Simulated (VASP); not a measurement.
# CdS: relaxed cell and band gap, by functional

CdS, F-43m (no. 216), 2 atoms in the cell.

| Functional | Volume (Å³/atom) | Change from the starting volume (fraction) | Gap, path and mesh (eV) |
|---|---|---|---|
| LDA | 24.03 | -0.031 | 0.96 |
| LDA (PW92) | 24.02 | -0.032 | 0.96 |
| LDA (VWN5) | 23.95 | -0.035 | 0.95 |
| LDA (Hedin-Lundqvist) | 24.04 | -0.031 | 0.95 |
| LDA (Wigner) | 24.70 | -0.005 | 0.81 |
| Slater exchange only | 25.44 | 0.026 | 0.69 |
| PBE exchange only | 30.67 | 0.236 | 0.59 |
| PBE | 26.15 | 0.054 | 1.03 |
| PBEsol | 24.85 | 0.002 | 1.00 |
| SOGGA11 (libxc) | 28.11 | 0.133 | 2.04 |
| HCTH/407 (libxc) | 27.35 | 0.103 | 1.39 |
| RGE2 (libxc) | 25.44 | 0.025 | 1.10 |
| B86 with PBE correlation (libxc) | 26.72 | 0.077 | 1.05 |
| N12 (libxc) | 24.83 | 0.001 | 1.37 |
| LDA, PW92 (libxc) | 23.96 | -0.034 | 0.95 |
| KT2 (libxc) | 24.19 | -0.025 | 1.08 |
| PBE (libxc) | 26.15 | 0.054 | 1.03 |

Limits: Spin-orbit coupling is left out, and with elements this heavy it changes the gap.

## Input of the first row

INCAR.step1:
```
PREC = Accurate
ENCUT = 600
EDIFF = 1E-7
ISMEAR = 0
SIGMA = 0.02
LREAL = F
LASPH = T
GGA_COMPAT = F
ALGO = Normal
NELM = 150
ISIF = 3
LWAVE = F
LCHARG = F
GGA = CA
IBRION = 2
EDIFFG = -0.005
NSW = 60
```

INCAR.step2, as INCAR.step1 but for:
```
- NSW = 60
+ NSW = 40
```

INCAR.step3, as INCAR.step2 but for:
```
- ISIF = 3
- IBRION = 2
- EDIFFG = -0.005
- NSW = 40
+ ISIF = 2
+ NBANDS = 16
```

KPOINTS:
```
k-points
0
Gamma
  6 6 6
```

KPOINTS_OPT:
```
path GXWKGLUWLK,UX
8
line-mode
reciprocal
 0.0000000000  0.0000000000  0.0000000000  G
 0.5000000000  0.0000000000  0.5000000000  X

 0.5000000000  0.0000000000  0.5000000000  X
 0.5000000000  0.2500000000  0.7500000000  W

 0.5000000000  0.2500000000  0.7500000000  W
 0.3750000000  0.3750000000  0.7500000000  K

 0.3750000000  0.3750000000  0.7500000000  K
 0.0000000000  0.0000000000  0.0000000000  G

 0.0000000000  0.0000000000  0.0000000000  G
 0.5000000000  0.5000000000  0.5000000000  L

 0.5000000000  0.5000000000  0.5000000000  L
 0.6250000000  0.2500000000  0.6250000000  U

 0.6250000000  0.2500000000  0.6250000000  U
 0.5000000000  0.2500000000  0.7500000000  W

 0.5000000000  0.2500000000  0.7500000000  W
 0.5000000000  0.5000000000  0.5000000000  L

 0.5000000000  0.5000000000  0.5000000000  L
 0.3750000000  0.3750000000  0.7500000000  K

 0.6250000000  0.2500000000  0.6250000000  U
 0.5000000000  0.0000000000  0.5000000000  X
```

POSCAR.step1:
```
CdS
1.0
    0.0000000000      2.9165000000      2.9165000000
    2.9165000000      0.0000000000      2.9165000000
    2.9165000000      2.9165000000      0.0000000000
Cd S
1 1
Direct
    0.0000000000      0.0000000000      0.0000000000
    0.7500000000      0.7500000000      0.7500000000
```

Commands (each step's output is kept before the next begins):
```
cat potpaw_LDA.64/Cd/POTCAR potpaw_LDA.64/S/POTCAR > POTCAR
cp INCAR.step1 INCAR
cp POSCAR.step1 POSCAR
mpirun -np 1 vasp_std > vasp.out
cp CONTCAR POSCAR
rm WAVECAR CHG
cp INCAR.step2 INCAR
mpirun -np 1 vasp_std > vasp.out
cp CONTCAR POSCAR
rm WAVECAR CHG
cp INCAR.step3 INCAR
mpirun -np 1 vasp_std > vasp.out
```

Changes of the last row against the first:
```
(all steps)
- GGA = CA
+ GGA = LIBXC
+ LIBXC1 = GGA_X_PBE
+ LIBXC2 = GGA_C_PBE
- cat potpaw_LDA.64/Cd/POTCAR potpaw_LDA.64/S/POTCAR > POTCAR
+ cat potpaw_PBE.64/Cd/POTCAR potpaw_PBE.64/S/POTCAR > POTCAR
```

VASP 6.6.1 took 86 s on 1 core (Intel Xeon Platinum 8259CL @ 2.50GHz (Skylake/Cascade Lake)), a shared host.
